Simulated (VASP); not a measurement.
# CuGe2Au2 (I4/mmm) in VASP: single point with PBEsol

Aim: the single point of CuGe2Au2 with PBEsol.

Everything below comes from runs of VASP 6.6.1. Logs are shortened: lines on timing, memory, paths and dates and some standing lists are left out, and cuts for length are marked.

**1. The cell of the first run**

The structure is tetragonal, space group I4/mmm (No. 139). Conventional cell: a = 5.117 Å, b = 5.117 Å, c = 6.995 Å, α = 90.00°, β = 90.00°, γ = 90.00°. Within 3.1 Å of Cu (site symmetry 4/mmm) lie 2 Ge at 2.30 Å and 8 Au at 3.10 Å. Within 3.0 Å of Ge (site symmetry 4mm) lie 1 Cu at 2.30 Å and 1 Ge at 2.40 Å and 4 Au at 2.62 Å. Au (site symmetry -4m2) has 4 Ge at 2.62 Å and 4 Cu at 3.10 Å and 6 Au at 3.50 to 3.62 Å within 3.7 Å.

**2. Single point, PBEsol**

Contents of INCAR:

```
PREC     = Accurate       # precision mode
ENCUT    = 520            # plane-wave cutoff, eV
EDIFF    = 1E-6           # SCF threshold, eV
ISMEAR   = 0              # smearing method
SIGMA    = 0.1            # smearing width, eV
LREAL    = False          # projectors in reciprocal space
LASPH    = True           # aspherical terms in the spheres
NELM     = 80             # most SCF steps
ALGO     = Fast           # electronic algorithm
ISIF     = 2              # what is computed and relaxed
LWAVE    = False          # write WAVECAR
LCHARG   = False          # write CHGCAR
GGA      = PS             # functional
NBANDS   = 38             # bands
```

Contents of KPOINTS:

```
Automatic mesh
0
Gamma
  12 12 12
```

Contents of POSCAR:

```
CuGe2Au2
1.0
   -2.5587144822      2.5587144822      3.4973740123
    2.5587144822     -2.5587144822      3.4973740123
    2.5587144822      2.5587144822     -3.4973740123
Cu Ge Au
1 2 2
Direct
    0.0000000000      0.0000000000      0.0000000000
    0.3282587564      0.3282587564      0.0000000000
    0.6717412436      0.6717412436      0.0000000000
    0.7500000000      0.2500000000      0.5000000000
    0.2500000000      0.7500000000      0.5000000000
```

Potentials or basis: VASP PAW PBE potentials, release 64 (Cu, Ge_d, Au).

Run with:

```bash
> cat potpaw_PBE.64/Cu/POTCAR potpaw_PBE.64/Ge_d/POTCAR potpaw_PBE.64/Au/POTCAR > POTCAR
> mpirun -np 1 vasp_std > vasp.out
```

OUTCAR:

```text
PREC = Accurate
   ENCUT = 520
   EDIFF = 1E-6
   ISMEAR = 0
   LREAL = False
   LASPH = True
   NELM = 80
   ISIF = 2
   GGA = PS

 ion  position               nearest neighbor table
   1  0.000  0.000  0.000-   2 2.30   3 2.30   4 3.10   5 3.10   4 3.10   5 3.10   4 3.10   5 3.10
                             4 3.10   5 3.10
   2  0.328  0.328  0.000-   1 2.30   3 2.40   4 2.62   5 2.62   5 2.62   4 2.62
   3  0.672  0.672  0.000-   1 2.30   2 2.40   5 2.62   4 2.62   4 2.62   5 2.62
   4  0.750  0.250  0.500-   2 2.62   3 2.62   2 2.62   3 2.62   1 3.10   1 3.10   1 3.10   1 3.10
                             5 3.50   5 3.50
   5  0.250  0.750  0.500-   2 2.62   3 2.62   2 2.62   3 2.62   1 3.10   1 3.10   1 3.10   1 3.10
                             4 3.50   4 3.50

  LATTYP: Found a body centered tetragonal cell.
 ALAT       =     5.1174289644
 C/A-ratio  =     1.3668480937

  Lattice vectors:

 A1 = (  -2.5587144822,   2.5587144822,   3.4973740123)
 A2 = (   2.5587144822,  -2.5587144822,   3.4973740123)
 A3 = (   2.5587144822,   2.5587144822,  -3.4973740123)

Analysis of symmetry for initial positions (statically):
=====================================================================
 Subroutine PRICEL returns:
 Original cell was already a primitive cell.

 Routine SETGRP: Setting up the symmetry group for a
 body centered tetragonal supercell.

 Subroutine GETGRP returns: Found 16 space group operations
 (whereof 16 operations were pure point group operations)
 out of a pool of 16 trial point group operations.

The static configuration has the point symmetry D_4h.

Analysis of symmetry for dynamics (positions and initial velocities):
=====================================================================
 Subroutine PRICEL returns:
 Original cell was already a primitive cell.

 Routine SETGRP: Setting up the symmetry group for a
 body centered tetragonal supercell.

 Subroutine GETGRP returns: Found 16 space group operations
 (whereof 16 operations were pure point group operations)
 out of a pool of 16 trial point group operations.

The dynamic configuration has the point symmetry D_4h.

 Subroutine INISYM returns: Found 16 space group operations
 (whereof 16 operations are pure point group operations),
 and found     1 'primitive' translations

----------------------------------------------------------------------------------------

                                     Primitive cell

  volume of cell :      91.5895

  direct lattice vectors                    reciprocal lattice vectors
    -2.558714482  2.558714482  3.497374012     0.000000000  0.195410626  0.142964407
     2.558714482 -2.558714482  3.497374012     0.195410626  0.000000000  0.142964407
     2.558714482  2.558714482 -3.497374012     0.195410626  0.195410626  0.000000000

  length of vectors
     5.032461086  5.032461086  5.032461086     0.242124213  0.242124213  0.276352358

  position of ions in fractional coordinates (direct lattice)
     0.000000000  0.000000000  0.000000000
     0.328258756  0.328258756  0.000000000
     0.671741244  0.671741244  0.000000000
     0.750000000  0.250000000  0.500000000
     0.250000000  0.750000000  0.500000000

  ion indices of the primitive-cell ions
   primitive index   ion index
                 1           1
                 2           2
                 3           3
                 4           4
                 5           5

----------------------------------------------------------------------------------------

 KPOINTS: Automatic mesh

Automatic generation of k-mesh.
 Grid dimensions read from file:
 generate k-points for:   12   12   12

 Generating k-lattice:

  Cartesian coordinates                     Fractional coordinates (reciprocal lattice)
     0.000000000  0.016284219  0.011913701     0.083333333  0.000000000  0.000000000
     0.016284219  0.000000000  0.011913701     0.000000000  0.083333333  0.000000000
     0.016284219  0.016284219  0.000000000     0.000000000  0.000000000  0.083333333

  Length of vectors
     0.020177018  0.020177018  0.023029363

  Shift w.r.t. Gamma in fractional coordinates (k-lattice)
     0.000000000  0.000000000  0.000000000

 Subroutine IBZKPT returns following result:
 ===========================================

 Found    163 irreducible k-points:

 Following reciprocal coordinates:
            Coordinates               Weight
  0.000000  0.000000  0.000000      1.000000
  0.083333  0.000000 -0.000000      8.000000
  0.166667  0.000000 -0.000000      8.000000
  0.250000  0.000000  0.000000      8.000000
  0.333333 -0.000000  0.000000      8.000000
  0.416667 -0.000000  0.000000      8.000000
[... 16 lines left out ...]
  0.500000  0.166667 -0.000000     16.000000
 -0.416667  0.166667 -0.000000     16.000000
 [... further k-points ...]
   k-points           NKPTS =    163   k-points in BZ     NKDIM =    163   number of bands    NBANDS=     38
   number of dos      NEDOS =    301   number of ions     NIONS =      5
   total plane-waves  NPLWV =  64000
   dimension x,y,z NGX =    40 NGY =   40 NGZ =   40
   dimension x,y,z NGXF=    80 NGYF=   80 NGZF=   80
   ions per type =               1   2   2
   NGX,Y,Z   is equivalent  to a cutoff of  13.21, 13.21, 13.21 a.u.
   NGXF,Y,Z  is equivalent  to a cutoff of  26.43, 26.43, 26.43 a.u.
 SYSTEM =  unknown system
   PREC   = accura    normal or accurate (medium, high low for compatibility)
   ISTART =      0    job   : 0-new  1-cont  2-samecut
   ICHARG =      2    charge: 1-file 2-atom 10-const
   ISPIN  =      1    spin polarized calculation?
   LNONCOLLINEAR =      F non collinear calculations
   LSORBIT =      F    spin-orbit coupling
   LASPH  =      T    aspherical Exc in radial PAW
   ENCUT  =  520.0 eV  38.22 Ry    6.18 a.u.   9.36  9.36  9.36*2*pi/ulx,y,z
   NELM   =     80;   NELMIN=  2; NELMDL= -5     # of ELM steps
   EDIFF  = 0.1E-05   stopping-criterion for ELM
   LREAL  =      F    real-space projection
   EDIFFG = 0.1E-04   stopping-criterion for IOM
   NSW    =      0    number of steps for IOM
   IBRION =     -1    ionic relax: 0-MD 1-quasi-New 2-CG
   NFREE  =      0    steps in history (QN), initial steepest desc. (CG)
   ISIF   =      2    stress and relaxation
   ISYM   =      2    0-nonsym 1-usesym 2-fastsym
   POTIM  = 0.5000    time-step for ionic-motion
   TEBEG  =    0.0;   TEEND  =   0.0 temperature during run
   PSTRESS=    0.0 pullay stress
   NELECT =      61.0000    total number of electrons
   NUPDOWN=      -1.0000    fix difference up-down
   EMIN   =  10.00;   EMAX   =-10.00  energy-range for DOS
   EFERMI =   0.00;   METHOD = LEGACY
   ISMEAR =     0;   SIGMA  =   0.10  broadening in eV -4-tet -1-fermi 0-gaus
   EFERMI_NEDOS =   21; number of points for ismear=-14 and -15
   IALGO  =     68    algorithm
   IMIX   =      4    mixing-type and parameters
     AMIX     =   0.40;   BMIX     =  1.00
     AMIX_MAG =   1.60;   BMIX_MAG =  1.00
  volume/ion in A,a.u.               =      18.32       123.62
  Fermi-wavevector in a.u.,A,eV,Ry     =   1.429671  2.701687 27.809765  2.043960
  Thomas-Fermi vector in A             =   2.549600
   LORBIT       =      0    0 simple, 1 ext, 2 COOP (PROOUT), +10 PAW based schemes
   GGA     = PS    functional components
   LHFCALC =     F    Hartree Fock is set to
   AEXX    =    0.0000 exact exchange contribution
   IVDW    =     0    specifies the selected vdW correction
   LEPSILON=     F    determine dielectric tensor
   LRPA    =     F    only Hartree local field effects (RPA)
 non-spin polarized calculation
 RMM-DIIS sequential band-by-band and
 Gauss-broadening in eV      SIGMA  =   0.10
  energy-cutoff  :      520.00
  volume of cell :       91.59
 maximum number of plane-waves:      2501
 NGX is ok and might be reduce to    40
   NGX = 19   NGY = 19   NGZ = 19

 number of electron      61.0000007 magnetization

 Free energy of the ion-electron system (eV)
  ---------------------------------------------------
  ext. energy  EPLUGINS =         0.00000000
  ---------------------------------------------------
  free energy    TOTEN  =       -20.71013544 eV

  energy without entropy =      -20.70065750  energy(sigma->0) =      -20.70539647

 E-fermi :   6.9906     XC(G=0): -11.6041

 val. band max:        6.9793208353   @ k =  -0.3333  -0.3333   0.1667
 cond. band min:       6.9937132391   @ k =  -0.4167   0.4167   0.2500
 fundamental gap:      0.0143924038
 Fermi energy:         6.9906317173

 k-point     1 :       0.0000    0.0000    0.0000
  band No.  band energies     occupation
      1     -18.0561      2.00000
      2     -17.9416      2.00000
      3     -17.9322      2.00000
      4     -17.9322      2.00000
      5     -17.9307      2.00000
      6     -17.9206      2.00000
[... 30 lines left out ...]
     37      11.1734      0.00000
     38      11.1754      0.00000

 k-point     2 :       0.0833    0.0000   -0.0000
  band No.  band energies     occupation
      1     -18.0556      2.00000
      2     -17.9414      2.00000
      3     -17.9323      2.00000
      4     -17.9323      2.00000
      5     -17.9304      2.00000
      6     -17.9201      2.00000
[... 30 lines left out ...]
     37      11.2384      0.00000
     38      11.7603      0.00000

 k-point     3 :       0.1667    0.0000   -0.0000
  band No.  band energies     occupation
      1     -18.0544      2.00000
      2     -17.9411      2.00000
      3     -17.9325      2.00000
      4     -17.9325      2.00000
      5     -17.9294      2.00000
      6     -17.9187      2.00000
[... 30 lines left out ...]
     37      11.4359      0.00000
     38      12.9108      0.00000

 k-point     4 :       0.2500    0.0000    0.0000
  band No.  band energies     occupation
      1     -18.0527      2.00000
      2     -17.9405      2.00000
      3     -17.9328      2.00000
      4     -17.9327      2.00000
      5     -17.9280      2.00000
      6     -17.9167      2.00000
[... 30 lines left out ...]
     37      12.2740      0.00000
     38      13.8982      0.00000
[... 703 lines left out ...]
      4     -17.9327      2.00000
      5     -17.9245      2.00000
      6     -17.9117      2.00000
[... 30 lines left out ...]
     37      14.0330      0.00000
     38      15.0402      0.00000

 k-point    23 :       0.5000    0.1667   -0.0000
  band No.  band energies     occupation
      1     -18.0505      2.00000
      2     -17.9382      2.00000
      3     -17.9336      2.00000
      4     -17.9328      2.00000
      5     -17.9243      2.00000
      6     -17.9118      2.00000
[... 30 lines left out ...]
     37      13.2804      0.00000
     38      14.4911      0.00000

 k-point    24 :      -0.4167    0.1667   -0.0000
  band No.  band energies     occupation
      1     -18.0521      2.00000
      2     -17.9383      2.00000
      3     -17.9334      2.00000
      4     -17.9327      2.00000
      5     -17.9248      2.00000
      6     -17.9130      2.00000
[... 30 lines left out ...]
     37      13.7070      0.00000
     38      14.1354      0.00000

 [... further k-points ...]
[... 5 lines left out ...]
  --------------------------------------------------------------------------------------
  -------------------------------------------------------------------------------------
  Total        0.0257784      0.0257784      0.1028161      0.0000000      0.0000000      0.0000000
  in kB        0.4509428      0.4509428      1.7985646      0.0000000      0.0000000      0.0000000
  external PRESSURE =       0.9001501 kB  Pullay stress =       0.0000000 kB

 VOLUME and BASIS-vectors are now :
 -----------------------------------------------------------------------------
  energy-cutoff  :      520.00
  volume of cell :       91.59
      direct lattice vectors                 reciprocal lattice vectors
    -2.558714482  2.558714482  3.497374012     0.000000000  0.195410626  0.142964407
     2.558714482 -2.558714482  3.497374012     0.195410626  0.000000000  0.142964407
     2.558714482  2.558714482 -3.497374012     0.195410626  0.195410626  0.000000000

 POSITION                                       TOTAL-FORCE (eV/Angst)
 -----------------------------------------------------------------------------------
      0.00000      0.00000      0.00000        -0.000000     -0.000000      0.000000
      0.00000      0.00000      2.29609         0.000000      0.000000      0.027690
      0.00000      0.00000      4.69866        -0.000000     -0.000000     -0.027690
      0.00000      2.55871      1.74869        -0.000000     -0.000000      0.000000
      2.55871      0.00000      1.74869        -0.000000     -0.000000      0.000000
 -----------------------------------------------------------------------------------
    total drift:                                0.000000      0.000000     -0.000000

  FREE ENERGIE OF THE ION-ELECTRON SYSTEM (eV)
  ---------------------------------------------------
  free  energy   TOTEN  =       -20.7101354415 eV

  energy  without entropy=      -20.7006575030  energy(sigma->0) =      -20.70539647
```

Wall time 8.1 min (1 thread of Intel Xeon 6975P-C (Granite Rapids), shared host); peak memory 0.64 GiB.

What came out:

```yaml
Free_energy: -20.7101 eV
Pressure: 0.1 GPa
Largest_force: 0.028 eV/Å
Band_gap_on_the_k_mesh: zero (an odd number of electrons rules out a gap without spin polarisation)
```

Forces in eV/Å, atoms in the order of the input:
```
Cu   0.000  0.000  0.000
Ge   0.000  0.000  0.028
Ge   0.000  0.000 -0.028
Au   0.000  0.000  0.000
Au   0.000  0.000  0.000
```

Caveat: the PAW data sets were made with another functional, which shifts forces and pressure a little; spin-orbit coupling is left out, which moves the levels of the heavy elements.
